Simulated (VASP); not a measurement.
# TaRu (P4/mmm) in VASP: notebook

The runs below take TaRu through single point, with PBEsol.

Program: VASP 6.6.1. These are calculated values, not measurements. Logs are shortened: lines on timing, memory, paths and dates and some standing lists are left out, and cuts for length are marked.

### 1 The cell of the first run

The structure is tetragonal, space group P4/mmm (No. 123). The conventional cell has a = 2.809 Å, b = 2.809 Å, c = 3.660 Å, α = 90.00°, β = 90.00°, γ = 90.00°. Within 3.7 Å of Ta (site symmetry 4/mmm) lie 8 Ru at 2.70 Å and 6 Ta at 2.81 to 3.66 Å. Within 3.7 Å of Ru (site symmetry 4/mmm) lie 8 Ta at 2.70 Å and 6 Ru at 2.81 to 3.66 Å.

### 2 Single point, PBEsol (strain -0.080 along x and y, +0.080 along z)

INCAR reads:

```
SYSTEM = TaRu
PREC = Accurate ; ENCUT = 520
EDIFF = 1E-6 ; ISMEAR = 0
SIGMA = 0.15 ; LREAL = .FALSE.
LASPH = .TRUE. ; NELM = 100
ALGO = Fast ; ISIF = 2
LWAVE = .FALSE. ; LCHARG = .FALSE.
GGA = PS ; NBANDS = 20
```

KPOINTS reads:

```
Automatic mesh
0
G
  16 16 14
  0 0 0
```

POSCAR reads:

```
TaRu
1.0
    2.8087600000      0.0000000000      0.0000000000
    0.0000000000      2.8087600000      0.0000000000
    0.0000000000      0.0000000000      3.6601200000
Ta Ru
1 1
Direct
    0.5000000000      0.5000000000      0.5000000000
    0.0000000000      0.0000000000      0.0000000000
```

Potentials or basis: VASP PAW PBE potentials, release 64 (Ta_pv, Ru_pv).

On the command line:

```bash
$ cat potpaw_PBE.64/Ta_pv/POTCAR potpaw_PBE.64/Ru_pv/POTCAR > POTCAR
$ mpirun -np 1 vasp_std > vasp.out
```

OUTCAR:

```text
SYSTEM = TaRu
   PREC = Accurate
   ENCUT = 520
   EDIFF = 1E-6
   ISMEAR = 0
   LREAL = .FALSE.
   LASPH = .TRUE.
   NELM = 100
   ISIF = 2
   GGA = PS

 ion  position               nearest neighbor table
   1  0.500  0.500  0.500-   2 2.70   2 2.70   2 2.70   2 2.70   2 2.70   2 2.70   2 2.70   2 2.70

   2  0.000  0.000  0.000-   1 2.70   1 2.70   1 2.70   1 2.70   1 2.70   1 2.70   1 2.70   1 2.70

  LATTYP: Found a simple tetragonal cell.
 ALAT       =     2.8087600000
 C/A-ratio  =     1.3031088452

  Lattice vectors:

 A1 = (   2.8087600000,   0.0000000000,   0.0000000000)
 A2 = (   0.0000000000,   2.8087600000,   0.0000000000)
 A3 = (   0.0000000000,   0.0000000000,   3.6601200000)

Analysis of symmetry for initial positions (statically):
=====================================================================
 Subroutine PRICEL returns:
 Original cell was already a primitive cell.

 Routine SETGRP: Setting up the symmetry group for a
 simple tetragonal supercell.

 Subroutine GETGRP returns: Found 16 space group operations
 (whereof 16 operations were pure point group operations)
 out of a pool of 16 trial point group operations.

The static configuration has the point symmetry D_4h.

Analysis of symmetry for dynamics (positions and initial velocities):
=====================================================================
 Subroutine PRICEL returns:
 Original cell was already a primitive cell.

 Routine SETGRP: Setting up the symmetry group for a
 simple tetragonal supercell.

 Subroutine GETGRP returns: Found 16 space group operations
 (whereof 16 operations were pure point group operations)
 out of a pool of 16 trial point group operations.

The dynamic configuration has the point symmetry D_4h.

 Subroutine INISYM returns: Found 16 space group operations
 (whereof 16 operations are pure point group operations),
 and found     1 'primitive' translations

----------------------------------------------------------------------------------------

                                     Primitive cell

  volume of cell :      28.8752

  direct lattice vectors                    reciprocal lattice vectors
     2.808760000  0.000000000  0.000000000     0.356028995  0.000000000  0.000000000
     0.000000000  2.808760000  0.000000000     0.000000000  0.356028995  0.000000000
     0.000000000  0.000000000  3.660120000     0.000000000  0.000000000  0.273215086

  length of vectors
     2.808760000  2.808760000  3.660120000     0.356028995  0.356028995  0.273215086

  position of ions in fractional coordinates (direct lattice)
[... 74 lines left out ...]
   LNONCOLLINEAR =      F non collinear calculations
   LSORBIT =      F    spin-orbit coupling
   LASPH  =      T    aspherical Exc in radial PAW
   ENCUT  =  520.0 eV  38.22 Ry    6.18 a.u.   5.22  5.22  6.81*2*pi/ulx,y,z
   NELM   =    100;   NELMIN=  2; NELMDL= -5     # of ELM steps
   EDIFF  = 0.1E-05   stopping-criterion for ELM
   LREAL  =      F    real-space projection
   EDIFFG = 0.1E-04   stopping-criterion for IOM
   NSW    =      0    number of steps for IOM
   IBRION =     -1    ionic relax: 0-MD 1-quasi-New 2-CG
   NFREE  =      0    steps in history (QN), initial steepest desc. (CG)
   ISIF   =      2    stress and relaxation
   ISYM   =      2    0-nonsym 1-usesym 2-fastsym
   POTIM  = 0.5000    time-step for ionic-motion
   TEBEG  =    0.0;   TEEND  =   0.0 temperature during run
   PSTRESS=    0.0 pullay stress
   NELECT =      25.0000    total number of electrons
   NUPDOWN=      -1.0000    fix difference up-down
   EMIN   =  10.00;   EMAX   =-10.00  energy-range for DOS
   EFERMI =   0.00;   METHOD = LEGACY
   ISMEAR =     0;   SIGMA  =   0.15  broadening in eV -4-tet -1-fermi 0-gaus
   EFERMI_NEDOS =   21; number of points for ismear=-14 and -15
   IALGO  =     68    algorithm
   IMIX   =      4    mixing-type and parameters
     AMIX     =   0.40;   BMIX     =  1.00
     AMIX_MAG =   1.60;   BMIX_MAG =  1.00
  volume/ion in A,a.u.               =      14.44        97.43
  Fermi-wavevector in a.u.,A,eV,Ry     =   1.560319  2.948575 33.124667  2.434594
  Thomas-Fermi vector in A             =   2.663548
   LORBIT       =      0    0 simple, 1 ext, 2 COOP (PROOUT), +10 PAW based schemes
   GGA     = PS    functional components
   LHFCALC =     F    Hartree Fock is set to
   AEXX    =    0.0000 exact exchange contribution
   IVDW    =     0    specifies the selected vdW correction
   LEPSILON=     F    determine dielectric tensor
   LRPA    =     F    only Hartree local field effects (RPA)
 non-spin polarized calculation
 RMM-DIIS sequential band-by-band and
 Gauss-broadening in eV      SIGMA  =   0.15
  energy-cutoff  :      520.00
  volume of cell :       28.88
 maximum number of plane-waves:       800
 NGX is ok and might be reduce to    24
   NGX = 11   NGY = 11   NGZ = 13

 number of electron      24.9999998 magnetization

 Free energy of the ion-electron system (eV)
  ---------------------------------------------------
  ext. energy  EPLUGINS =         0.00000000
  ---------------------------------------------------
  free energy    TOTEN  =       -22.95263095 eV

  energy without entropy =      -22.92664869  energy(sigma->0) =      -22.93963982

 E-fermi :   9.7570     XC(G=0): -13.9070

 val. band max:        9.7556471322   @ k =   0.4375   0.1250   0.4286
 cond. band min:       9.7576839844   @ k =   0.4375   0.0000   0.3571
 fundamental gap:      0.0020368523
 Fermi energy:         9.7570469475

 k-point     1 :       0.0000    0.0000    0.0000
  band No.  band energies     occupation
      1     -32.7251      2.00000
      2     -32.4340      2.00000
      3     -32.4340      2.00000
      4     -24.3093      2.00000
      5     -23.8899      2.00000
      6     -23.8899      2.00000
[... 541 lines left out ...]
     19      20.8299      0.00000
     20      23.8506      0.00000

 [... further k-points ...]
[... 5 lines left out ...]
  --------------------------------------------------------------------------------------
  -------------------------------------------------------------------------------------
  Total        4.9502836      4.9502836      2.2057644      0.0000000      0.0000000      0.0000000
  in kB      274.6730652    274.6730652    122.3897692      0.0000000      0.0000000      0.0000000
  external PRESSURE =     223.9119666 kB  Pullay stress =       0.0000000 kB

 VOLUME and BASIS-vectors are now :
 -----------------------------------------------------------------------------
  energy-cutoff  :      520.00
  volume of cell :       28.88
      direct lattice vectors                 reciprocal lattice vectors
     2.808760000  0.000000000  0.000000000     0.356028995  0.000000000  0.000000000
     0.000000000  2.808760000  0.000000000     0.000000000  0.356028995  0.000000000
     0.000000000  0.000000000  3.660120000     0.000000000  0.000000000  0.273215086

 POSITION                                       TOTAL-FORCE (eV/Angst)
 -----------------------------------------------------------------------------------
      1.40438      1.40438      1.83006         0.000000      0.000000      0.000000
      0.00000      0.00000      0.00000         0.000000      0.000000      0.000000
 -----------------------------------------------------------------------------------
    total drift:                                0.000000      0.000000     -0.000000

  FREE ENERGIE OF THE ION-ELECTRON SYSTEM (eV)
  ---------------------------------------------------
  free  energy   TOTEN  =       -22.9526309503 eV

  energy  without entropy=      -22.9266486865  energy(sigma->0) =      -22.93963982
```

OSZICAR:

```text
N       E                     dE             d eps       ncg     rms          rms(c)
DAV:   1     0.229474769444E+03    0.22947E+03   -0.14142E+04 14408   0.131E+03
DAV:   2    -0.184197358744E+02   -0.24789E+03   -0.24233E+03 15680   0.404E+02
DAV:   3    -0.240653764495E+02   -0.56456E+01   -0.55890E+01 16888   0.627E+01
DAV:   4    -0.241034055117E+02   -0.38029E-01   -0.37971E-01 17096   0.523E+00
DAV:   5    -0.241039417688E+02   -0.53626E-03   -0.53599E-03 17040   0.558E-01    0.222E+01
RMM:   6    -0.232428318567E+02    0.86111E+00   -0.15336E+00 14982   0.984E+00    0.935E+00
RMM:   7    -0.232897459680E+02   -0.46914E-01   -0.75114E-01 16133   0.541E+00    0.630E+00
RMM:   8    -0.229571745527E+02    0.33257E+00   -0.45591E-01 15467   0.486E+00    0.995E-01
RMM:   9    -0.229527177184E+02    0.44568E-02   -0.20848E-02 16856   0.112E+00    0.164E-01
RMM:  10    -0.229526090824E+02    0.10864E-03   -0.23717E-03 17749   0.370E-01    0.876E-02
RMM:  11    -0.229526231203E+02   -0.14038E-04   -0.44052E-04 18220   0.145E-01    0.413E-02
RMM:  12    -0.229526299482E+02   -0.68279E-05   -0.11959E-04 18919   0.744E-02    0.282E-02
RMM:  13    -0.229526300046E+02   -0.56350E-07   -0.29242E-05 18772   0.371E-02    0.400E-03
RMM:  14    -0.229526309503E+02   -0.94572E-06   -0.73773E-06 15164   0.169E-02
   1 F= -.22952631E+02 E0= -.22939640E+02  d E =-.259823E-01
```

Run time: 4.7 min. Hardware: 1 thread of Intel Xeon 8259CL, shared host; peak memory 0.31 GiB.

Results:

* Free energy: -22.9526 eV
* Pressure: 22.4 GPa
* Band gap on the k mesh: zero (an odd number of electrons rules out a gap without spin polarisation)

Stress tensor (GPa, compression positive):
```
27.47  0.00  0.00
 0.00 27.47  0.00
 0.00  0.00 12.24
```

Caveat: the cell differs from its parent crystal (strain -0.080 along x and y, +0.080 along z); the stress differs along the axes, from 12 to 27 GPa; the PAW data sets were made with another functional, which shifts forces and pressure a little; spin-orbit coupling is left out, which moves the levels of the heavy elements.

### 3 Single point, PBEsol (strain -0.040 along x and y, +0.000 along z)

INCAR reads:

```
SYSTEM = TaRu
PREC     = Accurate       ! precision mode
ENCUT    = 520            ! plane-wave cutoff, eV
EDIFF    = 1E-7           ! SCF threshold, eV
ISMEAR   = 0              ! smearing method
SIGMA    = 0.15           ! smearing width, eV
LREAL    = .False.        ! projectors in reciprocal space
LASPH    = .True.         ! aspherical terms in the spheres
NELM     = 100            ! most SCF steps
ALGO     = Fast           ! electronic algorithm
ISIF     = 2              ! what is computed and relaxed
LWAVE    = .False.        ! write WAVECAR
LCHARG   = .False.        ! write CHGCAR
GGA      = PS             ! functional
NBANDS   = 20             ! bands
```

KPOINTS reads:

```
Automatic mesh
0
Gamma
  16 16 14
  0 0 0
```

POSCAR reads:

```
TaRu
1.0
    2.9308800000      0.0000000000      0.0000000000
    0.0000000000      2.9308800000      0.0000000000
    0.0000000000      0.0000000000      3.3890000000
Ta Ru
1 1
Direct
    0.5000000000      0.5000000000      0.5000000000
    0.0000000000      0.0000000000      0.0000000000
```

Potentials or basis: VASP PAW PBE potentials, release 64 (Ta_pv, Ru_pv).

On the command line:

```bash
$ cat potpaw_PBE.64/Ta_pv/POTCAR potpaw_PBE.64/Ru_pv/POTCAR > POTCAR
$ mpirun -np 1 vasp_std > vasp.out
```

OUTCAR:

```text
SYSTEM = TaRu
   PREC = Accurate
   ENCUT = 520
   EDIFF = 1E-7
   ISMEAR = 0
   LREAL = .False.
   LASPH = .True.
   NELM = 100
   ISIF = 2
   GGA = PS

 ion  position               nearest neighbor table
   1  0.500  0.500  0.500-   2 2.68   2 2.68   2 2.68   2 2.68   2 2.68   2 2.68   2 2.68   2 2.68

   2  0.000  0.000  0.000-   1 2.68   1 2.68   1 2.68   1 2.68   1 2.68   1 2.68   1 2.68   1 2.68

  LATTYP: Found a simple tetragonal cell.
 ALAT       =     2.9308800000
 C/A-ratio  =     1.1563080031

  Lattice vectors:

 A1 = (   2.9308800000,   0.0000000000,   0.0000000000)
 A2 = (   0.0000000000,   2.9308800000,   0.0000000000)
 A3 = (   0.0000000000,   0.0000000000,   3.3890000000)

Analysis of symmetry for initial positions (statically):
=====================================================================
 Subroutine PRICEL returns:
 Original cell was already a primitive cell.

 Routine SETGRP: Setting up the symmetry group for a
 simple tetragonal supercell.

 Subroutine GETGRP returns: Found 16 space group operations
 (whereof 16 operations were pure point group operations)
 out of a pool of 16 trial point group operations.

The static configuration has the point symmetry D_4h.

Analysis of symmetry for dynamics (positions and initial velocities):
=====================================================================
 Subroutine PRICEL returns:
 Original cell was already a primitive cell.

 Routine SETGRP: Setting up the symmetry group for a
 simple tetragonal supercell.

 Subroutine GETGRP returns: Found 16 space group operations
 (whereof 16 operations were pure point group operations)
 out of a pool of 16 trial point group operations.

The dynamic configuration has the point symmetry D_4h.

 Subroutine INISYM returns: Found 16 space group operations
 (whereof 16 operations are pure point group operations),
 and found     1 'primitive' translations

----------------------------------------------------------------------------------------

                                     Primitive cell

[... 104 lines left out ...]
   EFERMI =   0.00;   METHOD = LEGACY
   ISMEAR =     0;   SIGMA  =   0.15  broadening in eV -4-tet -1-fermi 0-gaus
   EFERMI_NEDOS =   21; number of points for ismear=-14 and -15
   IALGO  =     68    algorithm
   IMIX   =      4    mixing-type and parameters
     AMIX     =   0.40;   BMIX     =  1.00
     AMIX_MAG =   1.60;   BMIX_MAG =  1.00
  volume/ion in A,a.u.               =      14.56        98.23
  Fermi-wavevector in a.u.,A,eV,Ry     =   1.556081  2.940567 32.944998  2.421389
  Thomas-Fermi vector in A             =   2.659929
   LORBIT       =      0    0 simple, 1 ext, 2 COOP (PROOUT), +10 PAW based schemes
   GGA     = PS    functional components
   LHFCALC =     F    Hartree Fock is set to
   AEXX    =    0.0000 exact exchange contribution
   IVDW    =     0    specifies the selected vdW correction
   LEPSILON=     F    determine dielectric tensor
   LRPA    =     F    only Hartree local field effects (RPA)
 non-spin polarized calculation
 RMM-DIIS sequential band-by-band and
 Gauss-broadening in eV      SIGMA  =   0.15
  energy-cutoff  :      520.00
  volume of cell :       29.11
 maximum number of plane-waves:       809
 NGX is ok and might be reduce to    24
   NGX = 11   NGY = 11   NGZ = 13

 number of electron      25.0000006 magnetization

 Free energy of the ion-electron system (eV)
  ---------------------------------------------------
  ext. energy  EPLUGINS =         0.00000000
  ---------------------------------------------------
  free energy    TOTEN  =       -23.18574052 eV

  energy without entropy =      -23.16414769  energy(sigma->0) =      -23.17494411

 E-fermi :  10.1262     XC(G=0): -13.8652

 val. band max:       10.1174154055   @ k =   0.4375   0.1250   0.4286
 cond. band min:      10.1288718598   @ k =   0.3750   0.1250   0.3571
 fundamental gap:      0.0114564543
 Fermi energy:        10.1261990403

 k-point     1 :       0.0000    0.0000    0.0000
  band No.  band energies     occupation
      1     -32.7937      2.00000
      2     -32.6414      2.00000
      3     -32.6414      2.00000
      4     -24.3983      2.00000
      5     -24.1721      2.00000
      6     -24.1721      2.00000
[... 541 lines left out ...]
     19      20.7128      0.00000
     20      24.7461      0.00000

 [... further k-points ...]
[... 5 lines left out ...]
  --------------------------------------------------------------------------------------
  -------------------------------------------------------------------------------------
  Total        3.9845375      3.9845375      2.8562888      0.0000000      0.0000000     -0.0000000
  in kB      219.2910250    219.2910250    157.1972891      0.0000000      0.0000000     -0.0000000
  external PRESSURE =     198.5931130 kB  Pullay stress =       0.0000000 kB

 VOLUME and BASIS-vectors are now :
 -----------------------------------------------------------------------------
  energy-cutoff  :      520.00
  volume of cell :       29.11
      direct lattice vectors                 reciprocal lattice vectors
     2.930880000  0.000000000  0.000000000     0.341194454  0.000000000  0.000000000
     0.000000000  2.930880000  0.000000000     0.000000000  0.341194454  0.000000000
     0.000000000  0.000000000  3.389000000     0.000000000  0.000000000  0.295072293

 POSITION                                       TOTAL-FORCE (eV/Angst)
 -----------------------------------------------------------------------------------
      1.46544      1.46544      1.69450         0.000000      0.000000      0.000000
      0.00000      0.00000      0.00000         0.000000      0.000000      0.000000
 -----------------------------------------------------------------------------------
    total drift:                                0.000000      0.000000     -0.000000

  FREE ENERGIE OF THE ION-ELECTRON SYSTEM (eV)
  ---------------------------------------------------
  free  energy   TOTEN  =       -23.1857405242 eV

  energy  without entropy=      -23.1641476877  energy(sigma->0) =      -23.17494411
```

Wall time 5.7 min (1 thread of Intel Xeon 8259CL, shared host); peak memory 0.32 GiB.

What came out:

* Free energy: -23.1857 eV
* Pressure: 19.9 GPa
* Band gap on the k mesh: zero (an odd number of electrons rules out a gap without spin polarisation)

Levels at points of the mesh, in eV from the Fermi level:
| k point | band 8 | band 9 | band 10 | band 11 | band 12 | band 13 | band 14 | band 15 | band 16 | band 17 |
| --- | --- | --- | --- | --- | --- | --- | --- | --- | --- | --- |
| (0.00, 0.00, 0.00) | -6.44 | -6.07 | -2.48 | -2.48 | -1.18 | 0.25 | 2.22 | 5.01 | 5.17 | 5.17 |
| (0.50, 0.00, 0.00) | -4.36 | -3.80 | -2.82 | -2.21 | -1.92 | -1.14 | -0.96 | 0.71 | 2.43 | 2.80 |
| (0.50, 0.50, 0.00) | -6.40 | -5.14 | -5.14 | 0.73 | 1.75 | 2.07 | 2.07 | 3.88 | 5.38 | 5.38 |
| (0.00, 0.00, 0.50) | -5.05 | -4.28 | -2.88 | -1.68 | -1.68 | -0.54 | -0.09 | 1.24 | 1.24 | 2.91 |
| (0.50, 0.00, 0.50) | -6.13 | -3.48 | -3.46 | -1.15 | 0.84 | 0.90 | 0.98 | 1.06 | 4.81 | 4.93 |
| (0.50, 0.50, 0.50) | -3.62 | -3.46 | -3.46 | -2.57 | -2.57 | -0.37 | 0.76 | 3.90 | 6.19 | 8.71 |

Caveat: the cell differs from its parent crystal (strain -0.040 along x and y, +0.000 along z); the stress differs along the axes, from 16 to 22 GPa; the PAW data sets were made with another functional, which shifts forces and pressure a little; spin-orbit coupling is left out, which moves the levels of the heavy elements.
